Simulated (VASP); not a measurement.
Computed with PBE GGA, VASP's PBE PAW potentials (set 64) (plane waves; VASP). For the first row: Run with 520 eV cut-off, 8×8×8 Γ-centred mesh, Gaussian smearing of 0.050 eV, potentials Na_pv Br.

| system | energy (eV/atom) |
|---|---|
| NaBr (rock salt) | -3.0602 |
| Na atom | -0.2322 |
| Br atom | -0.2697 |

Atoms are spin-polarised in a large box without symmetry, with the spin fixed by Hund's rule, and may not be in the lowest state of each functional; no zero-point energy is added.

Q: What is the cohesive energy per atom of NaBr?

A: The references average (1×(-0.2322) + 1×(-0.2697))/2 = -0.2510 eV, so the cohesive energy is -0.2510 − (-3.0602) = 2.809 eV/atom. Measured: 3.034 eV/atom at 0 K (as given by Klaus Doll et al., Physical review. B, Condensed matter (1998), arXiv:cond-mat/9801031; zero-point energy (Debye) added).
